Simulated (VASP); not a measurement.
# CsO2 in VASP: reference runs

Reference runs on CsO2: the cell as given.

Program: VASP 6.6.1. These are calculated values, not measurements. Logs are shortened: lines on timing, memory, paths and dates and some standing lists are left out, and cuts for length are marked.

**1. The cell of the first run**

The cell holds a slab with vacuum, 12 atoms: a = 4.851 Å, b = 4.851 Å, c = 24.497 Å, α = 90.00°, β = 90.00°, γ = 81.48°.

**2. Single point, PBE (the (1 1 0) slab of CsO2, cut from the database cell, not relaxed)**

INCAR reads:

```
ALGO = Normal
DIPOL = 0.5 0.5 0.500
EDIFF = 1E-7
ENCUT = 520
GGA = PE
IDIPOL = 3
ISIF = 2
ISMEAR = -1
LASPH = True
LCHARG = True
LDIPOL = True
LELF = True
LREAL = False
LVACPOTAV = True
LVHAR = True
LWAVE = False
NBANDS = 54
NELM = 80
PREC = Accurate
SIGMA = 0.05
```

KPOINTS reads:

```
k-points
0
Gamma
  6 6 1
```

POSCAR reads:

```
CsO2
1.0
    4.8505040460      0.0000000000      0.0000000000
    0.7182471073      4.7970314355      0.0000000000
    0.0000000000      0.0000000000     24.4971511781
Cs O
4 8
Direct
    0.5000000000      0.5000000000      0.3061580486
    0.0000000000      0.0000000000      0.4353860162
    0.5000000000      0.5000000000      0.5646139838
    0.0000000000      0.0000000000      0.6938419514
    0.0811000000      0.0811000000      0.3061580486
    0.9189000000      0.9189000000      0.3061580486
    0.5811000000      0.5811000000      0.4353860162
    0.4189000000      0.4189000000      0.4353860162
    0.0811000000      0.0811000000      0.5646139838
    0.9189000000      0.9189000000      0.5646139838
    0.5811000000      0.5811000000      0.6938419514
    0.4189000000      0.4189000000      0.6938419514
```

Potentials or basis: VASP PAW PBE potentials, release 64 (Cs_sv, O).

Run with:

```sh
> cat potpaw_PBE.64/Cs_sv/POTCAR potpaw_PBE.64/O/POTCAR > POTCAR
> mpirun -np 1 vasp_std > vasp.out
```

OUTCAR:

```text
EDIFF = 1E-7
   ENCUT = 520
   GGA = PE
   ISIF = 2
   ISMEAR = -1
   LASPH = True
   LREAL = False
   NELM = 80
   PREC = Accurate

 ion  position               nearest neighbor table
   1  0.500  0.500  0.306-
   2  0.000  0.000  0.435-
   3  0.500  0.500  0.565-
   4  0.000  0.000  0.694-
   5  0.081  0.081  0.306-   6 1.19
   6  0.919  0.919  0.306-   5 1.19
   7  0.581  0.581  0.435-   8 1.19
   8  0.419  0.419  0.435-   7 1.19
   9  0.081  0.081  0.565-  10 1.19
  10  0.919  0.919  0.565-   9 1.19
  11  0.581  0.581  0.694-  12 1.19
  12  0.419  0.419  0.694-  11 1.19

  LATTYP: Found a base centered orthorhombic cell.
 ALAT       =     6.3314341188
 B/A-ratio  =     1.1608744342
 C/A-ratio  =     3.8691314982

  Lattice vectors:

 A1 = (  -0.7182471073,  -4.7970314355,   0.0000000000)
 A2 = (   4.8505040460,   0.0000000000,   0.0000000000)
 A3 = (   0.0000000000,   0.0000000000,  24.4971511781)

Analysis of symmetry for initial positions (statically):
=====================================================================
 Subroutine PRICEL returns:
 Original cell was already a primitive cell.

 Routine SETGRP: Setting up the symmetry group for a
 base centered orthorhombic supercell.

 Subroutine GETGRP returns: Found  8 space group operations
 (whereof  4 operations were pure point group operations)
 out of a pool of  8 trial point group operations.

The static configuration has the point symmetry C_2v.
 The point group associated with its full space group is D_2h.

Analysis of symmetry for dynamics (positions and initial velocities):
=====================================================================
 Subroutine PRICEL returns:
 Original cell was already a primitive cell.

 Routine SETGRP: Setting up the symmetry group for a
 base centered orthorhombic supercell.

 Subroutine GETGRP returns: Found  8 space group operations
 (whereof  4 operations were pure point group operations)
 out of a pool of  8 trial point group operations.

The dynamic configuration has the point symmetry C_2v.
 The point group associated with its full space group is D_2h.

 Subroutine INISYM returns: Found  8 space group operations
 (whereof  4 operations are pure point group operations),
 and found     1 'primitive' translations

----------------------------------------------------------------------------------------

                                     Primitive cell

  volume of cell :     570.0002
[... 113 lines left out ...]
   EFERMI_NEDOS =   21; number of points for ismear=-14 and -15
   IALGO  =     38    algorithm
   IMIX   =      4    mixing-type and parameters
     AMIX     =   0.40;   BMIX     =  1.00
     AMIX_MAG =   1.60;   BMIX_MAG =  1.00
  volume/ion in A,a.u.               =      47.50       320.55
  Fermi-wavevector in a.u.,A,eV,Ry     =   0.864721  1.634087 10.173665  0.747743
  Thomas-Fermi vector in A             =   1.982860
   LORBIT       =      0    0 simple, 1 ext, 2 COOP (PROOUT), +10 PAW based schemes
   GGA     = PE    functional components
   LHFCALC =     F    Hartree Fock is set to
   AEXX    =    0.0000 exact exchange contribution
   IVDW    =     0    specifies the selected vdW correction
   LEPSILON=     F    determine dielectric tensor
   LRPA    =     F    only Hartree local field effects (RPA)
 non-spin polarized calculation
  energy-cutoff  :      520.00
  volume of cell :      570.00
 maximum number of plane-waves:     15414
   NGX = 19   NGY = 19   NGZ = 91

 dipolmoment           0.000000      0.000000      0.000000 electrons x Angstroem

 number of electron      83.9999973 magnetization

 dipolmoment           0.000000      0.000000     -0.000000 electrons x Angstroem

 Free energy of the ion-electron system (eV)
  ---------------------------------------------------
  ext. energy  EPLUGINS =         0.00000000
  ---------------------------------------------------
  free energy    TOTEN  =       -49.77196397 eV

  energy without entropy =      -49.50384911  energy(sigma->0) =      -49.63790654

 E-fermi :  -0.4586     XC(G=0):  -4.4985

 val. band max:       -0.4710093441   @ k =   0.3333   0.0000   0.0000
 cond. band min:      -0.4563416494   @ k =   0.5000   0.1667   0.0000
 fundamental gap:      0.0146676947
 Fermi energy:        -0.4586478934

 k-point     1 :       0.0000    0.0000    0.0000
  band No.  band energies     occupation
      1     -27.4474      2.00000
      2     -27.4388      2.00000
      3     -27.4128      2.00000
      4     -27.4128      2.00000
      5     -22.4963      2.00000
      6     -22.4961      2.00000
[... 730 lines left out ...]
     53       4.4193      0.00000
     54       4.6211      0.00000

------------------------ aborting loop because EDIFF is reached ----------------------------------------

  FORCE on cell =-STRESS in cart. coord.  units (eV):
  Direction    XX          YY          ZZ          XY          YZ          ZX
  --------------------------------------------------------------------------------------
  -------------------------------------------------------------------------------------
  Total       26.7946618     19.4972356     -0.9156394     24.3690386      0.0000000      0.0000000
  in kB       75.3154100     54.8035390     -2.5737126     68.4973799      0.0000000      0.0000000
  external PRESSURE =      42.5150788 kB  Pullay stress =       0.0000000 kB

 VOLUME and BASIS-vectors are now :
 -----------------------------------------------------------------------------
  energy-cutoff  :      520.00
  volume of cell :      570.00
      direct lattice vectors                 reciprocal lattice vectors
     4.850504046  0.000000000  0.000000000     0.206164141 -0.030868423  0.000000000
     0.718247107  4.797031436  0.000000000     0.000000000  0.208462257  0.000000000
     0.000000000  0.000000000 24.497151178     0.000000000  0.000000000  0.040821073

 POSITION                                       TOTAL-FORCE (eV/Angst)
 -----------------------------------------------------------------------------------
      2.78438      2.39852      7.50000        -0.000000     -0.000000      0.075182
      0.00000      0.00000     10.66572        -0.000000     -0.000000      0.023662
      2.78438      2.39852     13.83143        -0.000000     -0.000000     -0.023662
      0.00000      0.00000     16.99715        -0.000000     -0.000000     -0.075182
      0.45163      0.38904      7.50000         8.011732      6.901463      0.009285
      5.11713      4.40799      7.50000        -8.011732     -6.901463      0.009285
      3.23600      2.78755     10.66572         8.231986      7.091194     -0.053578
      2.33275      2.00948     10.66572        -8.231986     -7.091194     -0.053578
      0.45163      0.38904     13.83143         8.231986      7.091194      0.053578
      5.11713      4.40799     13.83143        -8.231986     -7.091194      0.053578
      3.23600      2.78755     16.99715         8.011732      6.901463     -0.009285
      2.33275      2.00948     16.99715        -8.011732     -6.901463     -0.009285
 -----------------------------------------------------------------------------------
    total drift:                                0.000000      0.000000     -0.000000

  FREE ENERGIE OF THE ION-ELECTRON SYSTEM (eV)
  ---------------------------------------------------
  free  energy   TOTEN  =       -49.7719639749 eV

  energy  without entropy=      -49.5038491142  energy(sigma->0) =      -49.63790654

 vacuum level on the upper side and lower side of the slab         2.167         2.167
```

OSZICAR:

```text
N       E                     dE             d eps       ncg     rms          rms(c)
DAV:   1     0.825707063311E+03    0.82571E+03   -0.34608E+04  1460   0.125E+03
DAV:   2     0.800581768158E+02   -0.74565E+03   -0.72400E+03  1980   0.282E+02
DAV:   3    -0.522713232838E+02   -0.13233E+03   -0.13093E+03  1704   0.123E+02
[... 28 lines left out ...]
DAV:  32    -0.497719626557E+02   -0.61407E-05   -0.10391E-06  1134   0.161E-03    0.167E-03
DAV:  33    -0.497719635719E+02   -0.91615E-06   -0.49544E-08  1126   0.803E-04    0.244E-03
DAV:  34    -0.497719638042E+02   -0.23231E-06   -0.64618E-08  1048   0.461E-04    0.104E-04
DAV:  35    -0.497719639544E+02   -0.15016E-06   -0.66744E-09  1014   0.218E-04    0.175E-04
DAV:  36    -0.497719639749E+02   -0.20541E-07   -0.22875E-09  1052   0.935E-05
   1 F= -.49771964E+02 E0= -.49637907E+02  d E =-.268115E+00
```

stdout:

```text
POSCAR found type information on POSCAR CsO
 POSCAR found :  2 types and      12 ions
 scaLAPACK will be used
 LDA part: xc-table for (Slater+PW92), standard interpolation
 POSCAR, INCAR and KPOINTS ok, starting setup
 FFT: planning ... GRIDC
 FFT: planning ... GRID_SOFT
 FFT: planning ... GRID
 WAVECAR not read
 entering main loop
 -----------------------------------------------------------------------------
|                                                                             |
|           W    W    AA    RRRRR   N    N  II  N    N   GGGG   !!!           |
|           W    W   A  A   R    R  NN   N  II  NN   N  G    G  !!!           |
|           W    W  A    A  R    R  N N  N  II  N N  N  G       !!!           |
|           W WW W  AAAAAA  RRRRR   N  N N  II  N  N N  G  GGG   !            |
|           WW  WW  A    A  R   R   N   NN  II  N   NN  G    G                |
|           W    W  A    A  R    R  N    N  II  N    N   GGGG   !!!           |
|                                                                             |
|     Did not find any points to average over, which means that no vacuum     |
|     field-free region was found. Please increase the size of  your cell     |
|     in the dimension of the dipole correction to obtain accurate            |
|     workfunction values.                                                    |
|                                                                             |
 -----------------------------------------------------------------------------
```

Run time: 17 min. Hardware: 1 thread of Intel Xeon Platinum 8259CL at 2.50GHz (Skylake/Cascade Lake), shared host; peak memory 0.7 GiB.

Results:

```yaml
Free_energy: -49.7720 eV
Largest_force: 10.865 eV/Å
Band_gap_on_the_k_mesh: none (metal or under the smearing width)
Work_function_of_the_upper_face: 2.63 eV
Work_function_of_the_lower_face: 2.63 eV
```

Forces on the atoms (eV/Å):
```
Cs   0.000  0.000  0.075
Cs   0.000  0.000  0.024
Cs   0.000  0.000 -0.024
Cs   0.000  0.000 -0.075
O    8.012  6.901  0.009
O   -8.012 -6.901  0.009
O    8.232  7.091 -0.054
O   -8.232 -7.091 -0.054
O    8.232  7.091  0.054
O   -8.232 -7.091  0.054
O    8.012  6.901 -0.009
O   -8.012 -6.901 -0.009
```

Levels at points of the mesh, in eV from the Fermi level:
| k point | band 40 | band 41 | band 42 | band 43 | band 44 | band 45 |
| --- | --- | --- | --- | --- | --- | --- |
| (0.00, 0.00, 0.00) | -0.41 | -0.28 | -0.09 | 0.05 | 0.07 | 1.92 |
| (0.50, 0.00, 0.00) | -0.09 | -0.06 | -0.06 | -0.04 | -0.04 | 3.09 |
| (0.50, 0.50, 0.00) | 0.07 | 0.08 | 0.09 | 0.10 | 0.12 | 3.11 |

Caveat: the standard files for N, O and F lose accuracy on very short bonds. Spin-orbit coupling is left out, which matters for the levels of Cs.
